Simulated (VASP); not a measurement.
# LaMg3 (Pm-3m) in VASP: further runs, part 2 of 2

VASP 6.6.1. Earlier steps stand in the parts before.

## (3) Relaxation of cell and atoms, PBEsol

This run uses another cell than the first one, of 28.11 Å³/atom.

INCAR

```
SYSTEM = LaMg3
PREC     = Accurate       ! precision mode
ENCUT    = 600            ! plane-wave cutoff, eV
EDIFF    = 1E-6           ! SCF threshold, eV
ISMEAR   = -1             ! smearing method
SIGMA    = 0.05           ! smearing width, eV
LREAL    = .FALSE.        ! projectors in reciprocal space
LASPH    = .TRUE.         ! aspherical terms in the spheres
NELM     = 60             ! most SCF steps
ALGO     = Normal         ! electronic algorithm
ISIF     = 3              ! what is computed and relaxed
LWAVE    = .FALSE.        ! write WAVECAR
LCHARG   = .FALSE.        ! write CHGCAR
GGA      = PS             ! functional
IBRION   = 2              ! ionic algorithm
NSW      = 80             ! ionic steps
EDIFFG   = -0.02          ! ionic threshold
```

KPOINTS

```
Automatic mesh
0
G
  5 5 5
  0 0 0
```

POSCAR

```
LaMg3
1.0
    4.8263100000      0.0000000000      0.0000000000
    0.0000000000      4.8263100000      0.0000000000
    0.0000000000      0.0000000000      4.8263100000
La Mg
1 3
Direct
    0.0000000000      0.0000000000      0.0000000000
    0.5000000000      0.5000000000      0.0000000000
    0.5000000000      0.0000000000      0.5000000000
    0.0000000000      0.5000000000      0.5000000000
```

Potentials or basis: VASP PAW PBE potentials, release 64 (La, Mg).

Command:

```
$ cat potpaw_PBE.64/La/POTCAR potpaw_PBE.64/Mg/POTCAR > POTCAR
$ mpirun -np 1 vasp_std > vasp.out
```

OUTCAR:

```text
SYSTEM = LaMg3
   PREC = Accurate
   ENCUT = 600
   EDIFF = 1E-6
   ISMEAR = -1
   LREAL = .FALSE.
   LASPH = .TRUE.
   NELM = 60
   ISIF = 3
   GGA = PS
   IBRION = 2
   NSW = 80
   EDIFFG = -0.02

 ion  position               nearest neighbor table
   1  0.000  0.000  0.000-   2 3.41   3 3.41   4 3.41   3 3.41   4 3.41   2 3.41   4 3.41   4 3.41
                             2 3.41   3 3.41   3 3.41   2 3.41
   2  0.500  0.500  0.000-   1 3.41   3 3.41   4 3.41   3 3.41   4 3.41   1 3.41   3 3.41   3 3.41
                             1 3.41   4 3.41   4 3.41   1 3.41
   3  0.500  0.000  0.500-   1 3.41   2 3.41   4 3.41   1 3.41   2 3.41   2 3.41   4 3.41   2 3.41
                             1 3.41   4 3.41   1 3.41   4 3.41
   4  0.000  0.500  0.500-   1 3.41   2 3.41   3 3.41   1 3.41   2 3.41   1 3.41   3 3.41   1 3.41
                             2 3.41   3 3.41   2 3.41   3 3.41

  LATTYP: Found a simple cubic cell.
 ALAT       =     4.8263100000

  Lattice vectors:

 A1 = (   4.8263100000,   0.0000000000,   0.0000000000)
 A2 = (   0.0000000000,   4.8263100000,   0.0000000000)
 A3 = (   0.0000000000,   0.0000000000,   4.8263100000)

Analysis of symmetry for initial positions (statically):
=====================================================================
 Subroutine PRICEL returns:
 Original cell was already a primitive cell.

 Routine SETGRP: Setting up the symmetry group for a
 simple cubic supercell.

 Subroutine GETGRP returns: Found 48 space group operations
 (whereof 48 operations were pure point group operations)
 out of a pool of 48 trial point group operations.

The static configuration has the point symmetry O_h .

Analysis of symmetry for dynamics (positions and initial velocities):
=====================================================================
 Subroutine PRICEL returns:
 Original cell was already a primitive cell.

 Routine SETGRP: Setting up the symmetry group for a
 simple cubic supercell.

 Subroutine GETGRP returns: Found 48 space group operations
 (whereof 48 operations were pure point group operations)
 out of a pool of 48 trial point group operations.

The dynamic configuration has the point symmetry O_h .

 Subroutine INISYM returns: Found 48 space group operations
 (whereof 48 operations are pure point group operations),
 and found     1 'primitive' translations

----------------------------------------------------------------------------------------

                                     Primitive cell

  volume of cell :     112.4205

  direct lattice vectors                    reciprocal lattice vectors
     4.826310000  0.000000000  0.000000000     0.207197631  0.000000000  0.000000000
     0.000000000  4.826310000  0.000000000     0.000000000  0.207197631  0.000000000
     0.000000000  0.000000000  4.826310000     0.000000000  0.000000000  0.207197631

  length of vectors
     4.826310000  4.826310000  4.826310000     0.207197631  0.207197631  0.207197631

  position of ions in fractional coordinates (direct lattice)
     0.000000000  0.000000000  0.000000000
     0.500000000  0.500000000  0.000000000
     0.500000000  0.000000000  0.500000000
     0.000000000  0.500000000  0.500000000

  ion indices of the primitive-cell ions
   primitive index   ion index
                 1           1
                 2           2
                 3           3
                 4           4

----------------------------------------------------------------------------------------

 KPOINTS: Automatic mesh

Automatic generation of k-mesh.
 Grid dimensions read from file:
 generate k-points for:    5    5    5

 Generating k-lattice:

  Cartesian coordinates                     Fractional coordinates (reciprocal lattice)
     0.041439526  0.000000000  0.000000000     0.200000000  0.000000000  0.000000000
     0.000000000  0.041439526  0.000000000     0.000000000  0.200000000  0.000000000
     0.000000000  0.000000000  0.041439526     0.000000000  0.000000000  0.200000000

  Length of vectors
     0.041439526  0.041439526  0.041439526

  Shift w.r.t. Gamma in fractional coordinates (k-lattice)
     0.000000000  0.000000000  0.000000000

 Subroutine IBZKPT returns following result:
 ===========================================

 Found     10 irreducible k-points:

 Following reciprocal coordinates:
            Coordinates               Weight
  0.000000  0.000000  0.000000      1.000000
  0.200000  0.000000  0.000000      6.000000
  0.400000  0.000000  0.000000      6.000000
  0.200000  0.200000  0.000000     12.000000
  0.400000  0.200000  0.000000     24.000000
  0.400000  0.400000  0.000000     12.000000
  0.200000  0.200000  0.200000      8.000000
  0.400000  0.200000  0.200000     24.000000
  0.400000  0.400000  0.200000     24.000000
  0.400000  0.400000  0.400000      8.000000
   k-points           NKPTS =     10   k-points in BZ     NKDIM =     10   number of bands    NBANDS=     12
   number of dos      NEDOS =    301   number of ions     NIONS =      4
   total plane-waves  NPLWV =  64000
   dimension x,y,z NGX =    40 NGY =   40 NGZ =   40
   dimension x,y,z NGXF=    80 NGYF=   80 NGZF=   80
   ions per type =               1   3
   NGX,Y,Z   is equivalent  to a cutoff of  13.78, 13.78, 13.78 a.u.
   NGXF,Y,Z  is equivalent  to a cutoff of  27.56, 27.56, 27.56 a.u.
 SYSTEM =  LaMg3
   PREC   = accura    normal or accurate (medium, high low for compatibility)
   ISTART =      0    job   : 0-new  1-cont  2-samecut
   ICHARG =      2    charge: 1-file 2-atom 10-const
   ISPIN  =      1    spin polarized calculation?
   LNONCOLLINEAR =      F non collinear calculations
   LSORBIT =      F    spin-orbit coupling
   LASPH  =      T    aspherical Exc in radial PAW
   ENCUT  =  600.0 eV  44.10 Ry    6.64 a.u.   9.64  9.64  9.64*2*pi/ulx,y,z
   NELM   =     60;   NELMIN=  2; NELMDL= -5     # of ELM steps
   EDIFF  = 0.1E-05   stopping-criterion for ELM
   LREAL  =      F    real-space projection
   EDIFFG = -.2E-01   stopping-criterion for IOM
   NSW    =     80    number of steps for IOM
   IBRION =      2    ionic relax: 0-MD 1-quasi-New 2-CG
   NFREE  =      1    steps in history (QN), initial steepest desc. (CG)
   ISIF   =      3    stress and relaxation
   ISYM   =      2    0-nonsym 1-usesym 2-fastsym
   POTIM  = 0.5000    time-step for ionic-motion
   TEBEG  =    0.0;   TEEND  =   0.0 temperature during run
   PSTRESS=    0.0 pullay stress
   NELECT =      17.0000    total number of electrons
   NUPDOWN=      -1.0000    fix difference up-down
   EMIN   =  10.00;   EMAX   =-10.00  energy-range for DOS
   EFERMI =   0.00;   METHOD = LEGACY
   ISMEAR =    -1;   SIGMA  =   0.05  broadening in eV -4-tet -1-fermi 0-gaus
   EFERMI_NEDOS =   21; number of points for ismear=-14 and -15
   IALGO  =     38    algorithm
   IMIX   =      4    mixing-type and parameters
     AMIX     =   0.40;   BMIX     =  1.00
     AMIX_MAG =   1.60;   BMIX_MAG =  1.00
  volume/ion in A,a.u.               =      28.11       189.66
  Fermi-wavevector in a.u.,A,eV,Ry     =   0.872186  1.648193 10.350073  0.760709
  Thomas-Fermi vector in A             =   1.991400
   LORBIT       =      0    0 simple, 1 ext, 2 COOP (PROOUT), +10 PAW based schemes
   GGA     = PS    functional components
   LHFCALC =     F    Hartree Fock is set to
   AEXX    =    0.0000 exact exchange contribution
   IVDW    =     0    specifies the selected vdW correction
   LEPSILON=     F    determine dielectric tensor
   LRPA    =     F    only Hartree local field effects (RPA)
 conjugate gradient relaxation of ions
 non-spin polarized calculation
  energy-cutoff  :      600.00
  volume of cell :      112.42
 maximum number of plane-waves:      3791
 NGX is ok and might be reduce to    40
   NGX = 19   NGY = 19   NGZ = 19

--------------------------------------- Ionic step        1  -------------------------------------------

 number of electron      17.0000000 magnetization

 Free energy of the ion-electron system (eV)
  ---------------------------------------------------
  ext. energy  EPLUGINS =         0.00000000
  ---------------------------------------------------
  free energy    TOTEN  =       -10.65003533 eV

  energy without entropy =      -10.61562473  energy(sigma->0) =      -10.63283003

------------------------ aborting loop because EDIFF is reached ----------------------------------------

  FORCE on cell =-STRESS in cart. coord.  units (eV):
  Direction    XX          YY          ZZ          XY          YZ          ZX
  --------------------------------------------------------------------------------------
  -------------------------------------------------------------------------------------
  Total       -0.7784421     -0.7784421     -0.7784421      0.0000000      0.0000000     -0.0000000
  in kB      -11.0940797    -11.0940797    -11.0940797      0.0000000      0.0000000     -0.0000000
  external PRESSURE =     -11.0940797 kB  Pullay stress =       0.0000000 kB
[... 63 lines left out ...]
--------------------------------------- Ionic step        3  -------------------------------------------

 number of electron      16.9999997 magnetization

 Free energy of the ion-electron system (eV)
  ---------------------------------------------------
  ext. energy  EPLUGINS =         0.00000000
  ---------------------------------------------------
  free energy    TOTEN  =       -10.66300718 eV

  energy without entropy =      -10.63031851  energy(sigma->0) =      -10.64666285

 E-fermi :   3.9509     XC(G=0):  -8.8376

 val. band max:        3.8668427898   @ k =   0.4000   0.4000   0.2000
 cond. band min:       3.9656883240   @ k =   0.4000   0.2000   0.0000
 fundamental gap:      0.0988455342
 Fermi energy:         3.9509107982

 k-point     1 :       0.0000    0.0000    0.0000
  band No.  band energies     occupation
      1     -28.7079      2.00000
      2     -12.4058      2.00000
      3     -12.4058      2.00000
      4     -12.4058      2.00000
      5      -1.6068      2.00000
      6       2.7783      2.00000
      7       2.7783      2.00000
      8       4.6380      0.00000
      9       4.6380      0.00000
     10       4.6380      0.00000
     11       5.7510      0.00000
     12       5.7510      0.00000
[... 164 lines left out ...]
  FREE ENERGIE OF THE ION-ELECTRON SYSTEM (eV)
  ---------------------------------------------------
  free  energy   TOTEN  =       -10.6630071801 eV

  energy  without entropy=      -10.6303185141  energy(sigma->0) =      -10.64666285

 reached required accuracy - stopping structural energy minimisation
```

Wall time 92 s (1 thread of Intel Xeon 8259CL, shared host); peak memory 0.26 GiB.

What came out:

```
Free energy                           : -10.6630 eV
Relaxed volume                        : 27.20 Å³/atom
Relaxed cell                          : a = 4.774 Å, b = 4.774 Å, c = 4.774 Å, α = 90.00°, β = 90.00°, γ = 90.00°
Space group after relaxing (to 0.1 Å) : Pm-3m (No. 221)
Energy gained by relaxing             : 3.2 meV/atom
Ionic steps                           : 3
Pressure after relaxing               : 0.0 GPa
Band gap on the k mesh                : zero (an odd number of electrons rules out a gap without spin polarisation)
```

Step by step:
| step | energy change (eV) | largest force (eV/Å) | pressure (GPa) | volume (Å³) |
| --- | --- | --- | --- | --- |
| 1 | 0.0000 | 0.0000 | -1.11 | 112.42 |
| 2 | -0.0127 | 0.0000 | -0.17 | 109.28 |
| 3 | -0.0130 | 0.0000 | 0.01 | 108.79 |

Final structure:
```cif
data_structure
_symmetry_space_group_name_H-M 'P 1'
_symmetry_Int_Tables_number 1
_cell_length_a 4.7738
_cell_length_b 4.7738
_cell_length_c 4.7738
_cell_angle_alpha 90.000
_cell_angle_beta 90.000
_cell_angle_gamma 90.000
_cell_volume 108.79
loop_
_atom_site_label
_atom_site_type_symbol
_atom_site_fract_x
_atom_site_fract_y
_atom_site_fract_z
_atom_site_occupancy
La1 La 0.00000 0.00000 0.00000 1
Mg1 Mg 0.50000 0.50000 0.00000 1
Mg2 Mg 0.50000 0.00000 0.50000 1
Mg3 Mg 0.00000 0.50000 0.50000 1
```

Caveat: the PAW data sets were made with another functional, which shifts forces and pressure a little; spin-orbit coupling is left out, which moves the levels of the heavy elements.
